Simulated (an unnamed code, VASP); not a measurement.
# Al32O49 (start site: O_i (8-fold void)): VASP beside the unnamed code

One calculation is typed for both programs; each brings its own data sets. How far apart do they land? The cell is taken from a series of runs on this material, whose earlier steps may have relaxed, scaled, displaced or heated it; both programs get it as it stands.

Calculated with the unnamed code; plane waves, with VASP 6.6.1 beside it; r2SCAN.

### 1. The structure

The cell holds 81 atoms: 32 Al and 49 O. Its edges and angles: a = 10.280 Å, b = 10.280 Å, c = 10.280 Å, α = 55.3°, β = 55.3°, γ = 55.3°. It derives from Al2O3 (Al2O3 (R-3c)). Nearest the centre at fractional (0.495, 0.496, 0.009): O81 at 0.08 Å, Al27 at 1.87 Å, Al6 at 1.89 Å, O59 at 2.09 Å, O38 at 2.09 Å, O48 at 2.15 Å, O67 at 2.16 Å, O75 at 2.20 Å.

Coordinates:

```xyz
81
Lattice="4.7739 2.7562 8.6765 -4.7739 2.7562 8.6765 0.0000 -5.5124 8.6765" Properties=species:S:1:pos:R:3 pbc="T T T"
Al    0.0144   -0.0414    8.4372
Al    0.0052   -0.0159   11.1046
Al   -0.0043    0.0054    1.9250
Al   -0.0038    0.0049    4.5852
Al    0.0000   -2.7516   12.7924
Al    0.0003   -2.7509   15.4637
Al   -0.0001   -2.7515    6.2572
Al   -0.0004   -2.7514    8.9133
Al   -2.3885    1.3859   12.7526
Al   -2.3888    1.3868   15.4127
Al   -2.4025    1.3683    6.2332
Al   -2.4199    1.3477    8.9014
Al   -2.4345   -1.3626   17.1136
Al   -2.4072   -1.3679   19.7810
Al   -2.3843   -1.3702   10.6012
Al   -2.3852   -1.3707   13.2613
Al    2.3849    1.3801   12.7528
Al    2.3841    1.3795   15.4130
Al    2.4073    1.3769    6.2332
Al    2.4341    1.3722    8.9008
Al    2.4197   -1.3383   17.1128
Al    2.4019   -1.3595   19.7809
Al    2.3886   -1.3774   10.6016
Al    2.3885   -1.3765   13.2615
Al    0.0000    2.7609   17.1010
Al   -0.0001    2.7610   19.7571
Al   -0.0008    2.7607   10.5480
Al    0.0000    2.7609   13.2210
Al    0.0034    0.0042   21.4287
Al    0.0041    0.0041   24.0890
Al   -0.0051    0.0256   14.9098
Al   -0.0146    0.0508   17.5772
O     0.9216   -1.3711    5.4195
O     1.6623    0.1269    7.5795
O    -1.6717   -0.1219    5.3946
O     0.7300    1.4982    5.4343
O    -0.7381   -1.5025    7.5851
O    -0.9807    1.2351    7.5165
O     0.8985   -4.1160    9.7625
O     1.6536   -2.6399   11.9405
O    -1.6320   -2.8478    9.7623
O     0.7323   -1.2906    9.7627
O    -0.7301   -4.2394   11.9402
O    -0.9236   -1.3755   11.9402
O    -1.4499    0.0042    9.7583
O    -0.7284    1.4967   11.9036
O    -4.0615    1.2681    9.7529
O    -1.8121    2.8475    9.8221
O    -3.1175   -0.1035   11.9181
O    -3.3330    2.7671   11.9439
O    -1.4588   -2.7529   14.1105
O    -0.8323   -1.1389   16.1923
O    -4.0392   -1.4837   14.0959
O    -1.6610    0.1376   14.0707
O    -3.1125   -2.8743   16.2562
O    -3.3238    0.0196   16.2616
O     3.3234   -0.0098    9.7527
O     4.0392    1.4931   11.9185
O     0.8313    1.1491    9.8220
O     3.1124    2.8836    9.7582
O     1.6610   -0.1285   11.9437
O     1.4586    2.7620   11.9036
O     3.3328   -2.7579   14.0701
O     4.0614   -1.2586   16.2612
O     0.7281   -1.4874   14.1106
O     3.1173    0.1128   14.0962
O     1.8129   -2.8377   16.1916
O     1.4494    0.0051   16.2560
O     0.9235    1.3849   14.0740
O     1.6315    2.8571   16.2517
O    -1.6537    2.6491   14.0737
O     0.7299    4.2488   14.0739
O    -0.7326    1.3003   16.2514
O    -0.8986    4.1254   16.2514
O     0.9799   -1.2264   18.4979
O     1.6715    0.1313   20.6195
O    -1.6625   -0.1171   18.4349
O     0.7377    1.5120   18.4291
O    -0.7304   -1.4890   20.5800
O    -0.9218    1.3805   20.5947
O     0.0002   -2.7513   17.3428
```

### 2. The unnamed code: single point, r2SCAN

The unnamed code runs on its default PAW (the set named soft_2) files.

With cell and atoms fixed, the geometry can't cause a difference; cores, projectors, grids and the points listed under the comparison can.

Contents of input.yaml:

```yaml
crystal:
  checkpoint: "../q0_M2.relax.run"
  host: checkpoint
basis:
  ecutwfc: 500
  xc_grid: 2
hamiltonian:
  xc: r2scan
kpoints:
  mp_grid: { grid: [1, 1, 1], shift: [0.25, 0.25, 0.25] }
magnetization:
  spin_polarized: true
  initial_magnetization: 2
  spin_locking: { lock_magnetization: hard }
scf:
  occupations: { method: fermi_dirac, width: 0.01 }
  max_iter: 80
output:
  forces: true
  eigenvalues: true
  charged_corrections:
    epsilon: [3.3, 3.3, 3.26]
    static_epsilon: [9.72, 9.72, 11.81]
    defect_position: [0.494839, 0.495925, 0.009237]
checkpoint:
  write: "../q0_M2.r2scan.run"
  compress: false
  write_wavefunctions: false
  write_every: 100000
```

On the command line:

```console
$ dft run input.yaml --threads 8 --pin off --max-ram 22609MiB --backend cpu --events-out ev --progress --plain --runs-dir out
```

Numbers of over 12 decimals in the logs are rounded to 6 here.

Log:

```text
Warning: This run holds its total moment fixed (magnetization.spin_locking.lock_magnetization: hard) and mixes its density by anderson or broyden (scf.mixing.algorithm, typed or taken by auto). Slabs with a fixed moment have converged under broyden above another state at the same moment, at the default mixing steps and at smaller ones, and under scf.lower_state_search: standard, light or off a state that such a mixer [...]
crystal.checkpoint: the structure is that of <dir>, a `relax` run, at its step 5: its result, under pbesol at a charge of 0 e; 81 atoms read, 1 with a starting moment; this deck's functional is r2scan; this run starts in the magnetic order that was found there; no density is read with it (checkpoint.read); crystal.structure_sha256 for this input is
Engine: dft, aarch64-unknown-linux-gnu
Pseudopotentials: kind: paw
Pseudopotential: Al, paw, valence charge 3, recommended cutoff 500 eV (meta_gga), Al.paw
Pseudopotential: O, paw, valence charge 6, recommended cutoff 500 eV (meta_gga), O.paw
Functional definition: r2SCAN
  parameter k0 = 0.174
  parameter k1 = 0.065
  parameter a1 = 4.9479
  exchange = r2scan_x(k0 = k0, k1 = k1, a1 = a1)
  correlation = r2scan_c
Crystal: 81 atoms, lattice volume = 684.980 Å³
Basis set: ecut = 500 eV, 17407 PW (Γ), exchange–correlation on 150×150×150 points (8 copies of the dense FFT grid, shifted against one another)
Bands: 277, of which v1, the nominal top of the filled ones, is band 195 counted from 1 (194 counted from 0)
Symmetry: 1 space group operations
Space group: P1 (ITA 1), of the structure as read, at distance tolerance 8.8e-5 Å
Magnetic group: BNS 1.1 (UNI 1), of the structure as read, at distance tolerance 8.8e-5 Å
k-points: 1
Non-local potential: Al, projectors of the file, l = 0: 2, l = 1: 2, l = 2: 1
Non-local potential: O, projectors of the file, l = 0: 2, l = 1: 2, l = 2: 1
PAW form: soft (Blöchl's): semilocal exchange-correlation on the pseudo side does not see the compensation charge
PAW frozen core: Al, regenerated for the run's functional (the file was generated under x = pbe(κ = 0.804, μ = 0.219515), c = pbe(β = 0.066725))
PAW frozen core: O, regenerated for the run's functional (the file was generated under x = pbe(κ = 0.804, μ = 0.219515), c = pbe(β = 0.066725))
PAW one-centre angular grid: Al, 302 points (default); XC on 160 Gauss nodes
PAW one-centre angular grid: O, 302 points (default); XC on 160 Gauss nodes
Initial density: superposition of atomic densities (chi_scale 0.1, normalization cell, long waves kept (reshape's long-wave potential 0.14 eV rms))
Starting moments: Σ|m| = 2 μB on 1 of 81 sites
Initial wavefunctions: pseudopotential atomic-orbital guess
Functional: x = r2scan, c = r2scan; τ floored in thin density (d = 2e-4 eV/Å³)
SCF iter   1: F=—  HF=-45301.987498 eV  |F-HF|=—  |Δ(HF+E_count)|=         —  Δρ=6.56e-2 (↑6.56e-2 ↓6.54e-2)  dr2=1.14e2  dr2_τ=3.75e0  dr2_m=4.28e-1  M=2.000 μB ∫|m|=2.068 μB  β_m=1.20  ethr=3.10e-3  ⟨swp⟩=6.0  Hψ=2378  notcnv=0  defer=112
preconditioner: auto → Resta (q_TF=auto, 2.484 Å⁻¹)  ε∞=3.1  [insulator: Δε(μ)=1.770 eV  Ē_g=19.560 eV  σ=0.010 eV  W_gap=1.00  n_scr=174 (ndim 8)  ℏωp=28.0 eV  f_vac=0.000  D(μ)=0.00/eV (n_scr^D=0)  ε∞_Penn≈3.1]
spin=Collinear: Resta preconditioning applied to the charge; magnetization (m = ρ↑ − ρ↓) channel mixes plain (no charge-response kernel on spin).
SCF iter   2: F=—  HF=-45285.789722 eV  |F-HF|=—  |Δ(HF+E_count)|=    1.62e1  Δρ=3.39e-2 (↑3.39e-2 ↓3.33e-2)  dr2=3.13e1  dr2_τ=3.58e-1  dr2_m=1.77e-2  M=2.000 μB ∫|m|=2.169 μB  β_m=1.20  ethr=3.10e-3  ⟨swp⟩=3.0  Hψ=1044  notcnv=0  defer=153  κ⁻¹=1.0e0(r=1)
SCF iter   3: F=—  HF=-45285.094324 eV  |F-HF|=—  |Δ(HF+E_count)|=   6.95e-1  Δρ=1.82e-2 (↑1.78e-2 ↓1.82e-2)  dr2=4.75e0  dr2_τ=9.75e-2  dr2_m=1.11e-2  M=2.000 μB ∫|m|=2.225 μB  β_m=1.20  ethr=3.10e-3  ⟨swp⟩=3.0  Hψ=988  notcnv=0  defer=156  κ⁻¹=6.1e-2(r=2)
SCF iter   4: F=—  HF=-45285.117082 eV  |F-HF|=—  |Δ(HF+E_count)|=   2.28e-2  Δρ=1.15e-2 (↑1.15e-2 ↓1.13e-2)  dr2=1.50e0  dr2_τ=4.64e-2  dr2_m=5.63e-3  M=2.000 μB ∫|m|=2.268 μB  β_m=1.20  ethr=1.22e-3  ⟨swp⟩=2.0  Hψ=602  notcnv=0  defer=156  κ⁻¹=1.2e-2(r=3)
SCF iter   5: F=—  HF=-45285.125864 eV  |F-HF|=—  |Δ(HF+E_count)|=   8.78e-3  Δρ=3.49e-3 (↑3.18e-3 ↓3.49e-3)  dr2=1.70e-1  dr2_τ=4.53e-3  dr2_m=9.25e-4  M=2.000 μB ∫|m|=2.245 μB  β_m=1.20  ethr=3.85e-4  ⟨swp⟩=3.0  Hψ=701  notcnv=0  defer=156  κ⁻¹=1.1e-3(r=4)
[...]
atom  16  O     -0.01309567    -0.04554980    -0.00475003
  atom  17  O      0.02824664     0.03283134    -0.02105740
  atom  18  O      0.01740453    -0.03941623    -0.01882669
  atom  19  O     -0.03347457     0.03253577    -0.00251829
  atom  20  O      0.04577471     0.01079583    -0.00253479
  atom  21  Al    -0.00356705    -0.00734798     0.02501390
  atom  22  Al     0.00232016    -0.00446992    -0.02308021
  atom  23  Al     0.01934110    -0.02135502     0.02145178
  atom  24  Al    -0.07955739    -0.02984302    -0.00233595
  atom  25  O     -0.03780995     0.00637245    -0.00647202
  atom  26  O     -0.01368273    -0.02831296    -0.00724449
  atom  27  O      0.02359216     0.02679571    -0.00493527
  atom  28  O      0.12826979    -0.01761748    -0.07040855
  atom  29  O     -0.02003296     0.03936939    -0.00578345
  atom  30  O      0.03442765     0.00009981    -0.00032607
  atom  31  Al    -0.06326114     0.05827287    -0.00736588
  atom  32  Al    -0.01312496    -0.01921540    -0.01112752
  atom  33  Al    -0.00438624    -0.00220911     0.02431791
  atom  34  Al    -0.00434557     0.00070795    -0.02147877
  atom  35  O     -0.03511598    -0.00165793     0.00510322
  atom  36  O      0.05504070    -0.11541252     0.07044639
  atom  37  O      0.02234225     0.03412957     0.00667619
  atom  38  O      0.01467265    -0.02725115    -0.00563882
  atom  39  O     -0.01523074     0.03750191     0.00655333
[...]
atom  74  Al     0.01720494     0.08279346     0.00645339
  atom  75  O     -0.07336849    -0.09926471    -0.07183965
  atom  76  O     -0.01625966    -0.02836605     0.00726535
  atom  77  O      0.02147135     0.02451150    -0.00848641
  atom  78  O      0.01066108    -0.03063088    -0.00694785
  atom  79  O     -0.02236209     0.02701219    -0.00692087
  atom  80  O      0.04229147    -0.00233696    -0.00676231
  atom  81  O     -0.00180635    -0.00255898     0.00248654
  max |Σ_I F_I| component: 1.28e-3 eV/Å
--- Band table (eV) ---
  k-point 0 ↑: bands = [... 191 lower, 7.2729, 7.2732, 7.6791, 7.7555, 7.7583, 14.7773, 16.2936, 17.3944, ... 78 higher]
  k-point 0 ↓: bands = [... 191 lower, 7.3247, 7.3250, 8.3138, 9.9894, 9.9946, 14.7983, 16.3145, 17.4073, ... 78 higher]
```

Run time: 34 s. Hardware: 8 threads of Arm Neoverse V2, shared host; peak memory 3 GiB.

### 3. VASP: single point, r2SCAN

The same cell, functional, mesh and smearing now go to VASP, with its own data sets.

Lines of VASP's logs that name or quote its potential files are left out.

Contents of INCAR:

```
SYSTEM = Al32O49
PREC = Accurate
ENCUT = 580
EDIFF = 1E-06
NELM = 200
ISMEAR = -1
SIGMA = 0.01
LREAL = Auto
ALGO = Normal
METAGGA = R2SCAN
LASPH = .TRUE.
NBANDS = 256
ISPIN = 2
MAGMOM = -0 0 -0 0 -0 -0 -0 0 0 -0 0 -0 -0 0 -0 0 0 -0 0 -0 -0 0 -0 0 0 -0 -0 -0 0 -0 0 -0 0 -0 0 -0 0 0.12 0 -0 0 0 -0 -0 -0 -0 0 0.11 0 0 -0 0.11 0 0 -0 0 0 0 0.11 -0 0 -0 0 0 -0 0 0.11 -0 -0 0 -0 -0 0 0 0.11 0 -0 0 -0 0 1.14
LORBIT = 11
LWAVE = .FALSE.
LCHARG = .FALSE.
ISIF = 2
ISYM = 0
NUPDOWN = 2
GGA_COMPAT = .FALSE.
LMIXTAU = .TRUE.
NCORE = 2
```

Contents of POSCAR:

```
Al32O49
1.0
    4.7738674274      2.7561936443      8.6765380597
   -4.7738674274      2.7561936443      8.6765380597
    0.0000000000     -5.5123872885      8.6765380597
Al O
32 49
Direct
    0.3231473531      0.3201235862      0.3291444057
    0.4261964207      0.4251133352      0.4285348106
    0.0738304424      0.0747348922      0.0732977754
    0.1760506734      0.1768462034      0.1755602670
    0.3250701130      0.3250661972      0.8242322050
    0.4277659351      0.4277042130      0.9267710975
    0.0739934269      0.0740163731      0.5731521629
    0.1760104272      0.1760998421      0.6751779857
    0.3235697685      0.8238913132      0.3223218777
    0.4257832222      0.9261818913      0.4244010533
    0.0705700059      0.5738403007      0.0739814980
    0.1700196577      0.6769191493      0.1789788076
    0.3200853454      0.8300550436      0.8222536976
    0.4251028909      0.9293470797      0.9253716766
    0.0746939794      0.5741484115      0.5729850691
    0.1767715190      0.6763986689      0.6752381101
    0.8231768742      0.3236033554      0.3230268676
    0.9252528539      0.4258492759      0.4253033466
    0.5748643163      0.0705879542      0.0729393711
    0.6798677805      0.1699873060      0.1759955488
    0.8299369456      0.3230834549      0.8192846933
    0.9292946731      0.4261576091      0.9243608794
    0.5741716747      0.0738284645      0.5738665087
    0.6764045400      0.1760729589      0.6759576419
    0.8239315008      0.8239266506      0.3230836302
    0.9259745080      0.9259858803      0.4251058636
    0.5720891973      0.5722570099      0.0713476402
    0.6748629822      0.6748731103      0.1740226191
    0.8238593387      0.8231393692      0.8227344785
    0.9261204252      0.9252686121      0.9249490941
    0.5738141703      0.5748850575      0.5697002920
    0.6768193611      0.6798794417      0.6691307967
    0.2218217274      0.0287651062      0.3740327734
    0.4729659612      0.1247566372      0.2758432118
    0.0247845815      0.3749678384      0.2219924512
    0.3758345765      0.2229117735      0.0275762881
    0.1232379158      0.2778569446      0.4731187234
    0.2607393685      0.4661758369      0.1393912682
    0.2202720655      0.0320506190      0.8728369036
    0.4722824594      0.1259028729      0.7779977708
    0.0319123971      0.3737713480      0.7194517783
    0.3737241780      0.2203171569      0.5311421184
    0.1258871421      0.2788299076      0.9714300537
    0.2788031900      0.4722722372      0.6250743622
    0.2232923896      0.5270021780      0.3743865488
    0.4715266294      0.6241014435      0.2763047700
    0.0259712795      0.8767543733      0.2213231653
    0.3597410203      0.7393255070      0.0329652786
    0.1250895323      0.7781190071      0.4703889063
    0.2770994967      0.9752693813      0.1242087996
    0.2228355843      0.5284099880      0.8750338912
    0.4660326854      0.6403778801      0.7598060929
    0.0287527798      0.8748666561      0.7209744300
    0.3749126918      0.7228542526      0.5239227031
    0.1247228840      0.7767129547      0.9721434313
    0.2777938358      0.9740458656      0.6223680769
    0.7221688890      0.0259980198      0.3758662845
    0.9712209590      0.1251242231      0.2773055408
    0.5338976942      0.3597565734      0.2383685005
    0.8752405047      0.2232802038      0.0261397072
    0.6250518755      0.2771109042      0.4743910900
    0.7770942106      0.4715656089      0.1232677925
    0.7228457889      0.0247031793      0.8740792933
    0.9739921623      0.1232395023      0.7769294197
    0.5284122091      0.3758964992      0.7219898868
    0.8748627900      0.2218706552      0.5279054886
    0.6403257433      0.2605690326      0.9652372807
    0.7766352792      0.4730184361      0.6239002187
    0.7211592684      0.5277116892      0.3732016822
    0.9680010768      0.6262467549      0.2788162524
    0.5276706846      0.8740698585      0.2203008444
    0.8740634277      0.7211667531      0.0268346848
    0.6262449649      0.7797007479      0.4670861652
    0.7796878969      0.9679240435      0.1254174364
    0.7391158082      0.5338579825      0.8589712910
    0.9751617063      0.6250294454      0.7762792650
    0.5270169371      0.8752725873      0.7223911959
    0.8767021250      0.7221636748      0.5251506464
    0.6240922959      0.7771005985      0.9707197021
    0.7781392471      0.9712274698      0.6242442857
    0.4999242586      0.4998827916      0.9990106668
```

Contents of KPOINTS:

```
Points of the shifted mesh
1
Reciprocal
 0.2500000000  0.2500000000  0.2500000000 1
```

The projector-augmented-wave data sets are Al and O (PBE family, release 64).

On the command line:

```console
$ mpirun -np 8 vasp_std
```

Log:

```text
[banner, memory and clock lines left out]
running    8 mpi-ranks, on    1 nodes
[...]
|                                                                             |
|               ----> ADVICE to this user running VASP <----                  |
|                                                                             |
|     You enforced a specific xc type in the INCAR file but a different       |
|     [... a line on the potential file left out ...]
|     I HOPE YOU KNOW WHAT YOU ARE DOING!                                     |
|                                                                             |

 LDA part: xc-table for (None), standard interpolation
 POSCAR, INCAR and KPOINTS ok, starting setup
[...]
entering main loop
       N       E                     dE             d eps       ncg     rms          rms(c)
DAV:   1     0.205862783861E+04    0.20586E+04   -0.22779E+05  1024   0.164E+03
DAV:   2    -0.786671930099E+03   -0.28453E+04   -0.27732E+04  1216   0.345E+02
DAV:   3    -0.942851021540E+03   -0.15618E+03   -0.15541E+03  1248   0.833E+01
DAV:   4    -0.944554986878E+03   -0.17040E+01   -0.16999E+01  1224   0.953E+00
[...]
DAV:  20    -0.770486412723E+03   -0.28702E-04   -0.10242E-05  1120   0.994E-03    0.413E-03
DAV:  21    -0.770486415113E+03   -0.23894E-05   -0.94716E-07   744   0.339E-03    0.197E-03
DAV:  22    -0.770486415335E+03   -0.22257E-06   -0.11484E-06   720   0.283E-03
   1 F= -.77048642E+03 E0= -.77048642E+03  d E =-.388525E-11  mag=     2.0000
```

OUTCAR, selected parts (step 3):

```text
  FREE ENERGIE OF THE ION-ELECTRON SYSTEM (eV)
  ---------------------------------------------------
  free  energy   TOTEN  =      -770.4864153351 eV

  energy  without entropy=     -770.4864153351  energy(sigma->0) =     -770.48641534

 magnetization (x)
# of ion       s       p       d       tot
------------------------------------------
    1       -0.000  -0.001   0.000  -0.001
    2        0.000   0.001   0.000   0.001
    3       -0.000  -0.000   0.000  -0.000
    4        0.000   0.000   0.000   0.000
    5       -0.000  -0.000   0.000  -0.000
    6       -0.003  -0.006   0.000  -0.009
    7       -0.000  -0.000   0.000  -0.000
    8       -0.000  -0.000   0.000  -0.000
    9        0.000   0.000   0.000   0.000
   10       -0.000  -0.000   0.000  -0.000
   11        0.000   0.001   0.000   0.001
   12       -0.000  -0.001   0.000  -0.001
   13       -0.000  -0.001   0.000  -0.001
[...]
--------------------------------------------------
tot          0.033   1.791   0.000   1.825
```

The run ends at a pressure of 0.09 GPa, with forces up to 0.20 eV/Å.

### 4. Differences

Known differences besides the potentials themselves: VASP starts from the moments at which the unnamed code ended; VASP keeps PBE cores, the unnamed code makes them for the functional; the cutoff is 500 eV in the unnamed code and 580 eV in VASP (PREC = Accurate, projectors in real space); site moments are counted in spheres of each program's own size. Total energies have different zeros and are not compared.

Compared:

```csv
quantity,unnamed code,VASP,difference
"total moment, fixed by the input (μB)",2.00,2.00,0.00
moment on O81 (μB),1.14,1.12,+0.02
moment on O38 (μB),0.12,0.11,0.00
moment on O52 (μB),0.11,0.11,0.00
moment on O67 (μB),0.11,0.11,0.00
moment on O75 (μB),0.11,0.11,0.00
moment on O59 (μB),0.11,0.11,0.00
moment on O48 (μB),0.11,0.11,0.00
```

Forces on 10 of the 81 atoms, those with the largest forces and the largest differences (eV/Å; atoms numbered as in POSCAR):

```csv
atom,"unnamed code x, y, z","VASP x, y, z"
Al6,"-0.003, -0.005, -0.189","-0.003, -0.004, -0.203"
Al8,"0.001, 0.001, 0.001","0.001, 0.000, -0.021"
Al11,"0.019, -0.021, 0.021","0.022, -0.022, 0.044"
Al27,"0.003, -0.003, 0.191","0.003, -0.003, 0.202"
Al31,"-0.032, -0.004, 0.013","-0.035, -0.006, 0.035"
O38,"0.077, 0.101, 0.070","0.071, 0.114, 0.076"
O48,"0.128, -0.018, -0.070","0.136, -0.005, -0.077"
O52,"0.055, -0.115, 0.070","0.070, -0.116, 0.077"
O59,"-0.052, 0.117, -0.074","-0.066, 0.119, -0.080"
O67,"-0.127, 0.016, 0.074","-0.136, 0.006, 0.080"
```

The forces differ by 9.4 meV/Å r.m.s., which is 25.3 % of the r.m.s. force of 0.037 eV/Å (both taken over all components).

### 5. Summary of results

| Quantity | Value |
| --- | --- |
| r.m.s. force difference (single point, r2SCAN) | 9.4 meV/Å |

In words: The r.m.s. force difference is 9.4 meV/Å (single point, r2SCAN), within the 12 meV/Å picked in this series as the mark of a large difference. Such differences can come from data sets, numerical settings and the points named under the comparisons, not from the functional's error against experiment.

[Lines on the potential files, build, host, timing and source positions are cut from VASP's logs without a mark.]

[Logs are printed without paths, hosts, clocks, repeated set-up lines and the standing remarks that a program may print on its own settings, such as how far it seeks lower states.]

[Hosts, paths, dates, database ids (printed as entryN), source tags and the programs' standing remarks are cut or masked in the printed files.]

[VASP runs that did not converge can be left out without a line of their own.]
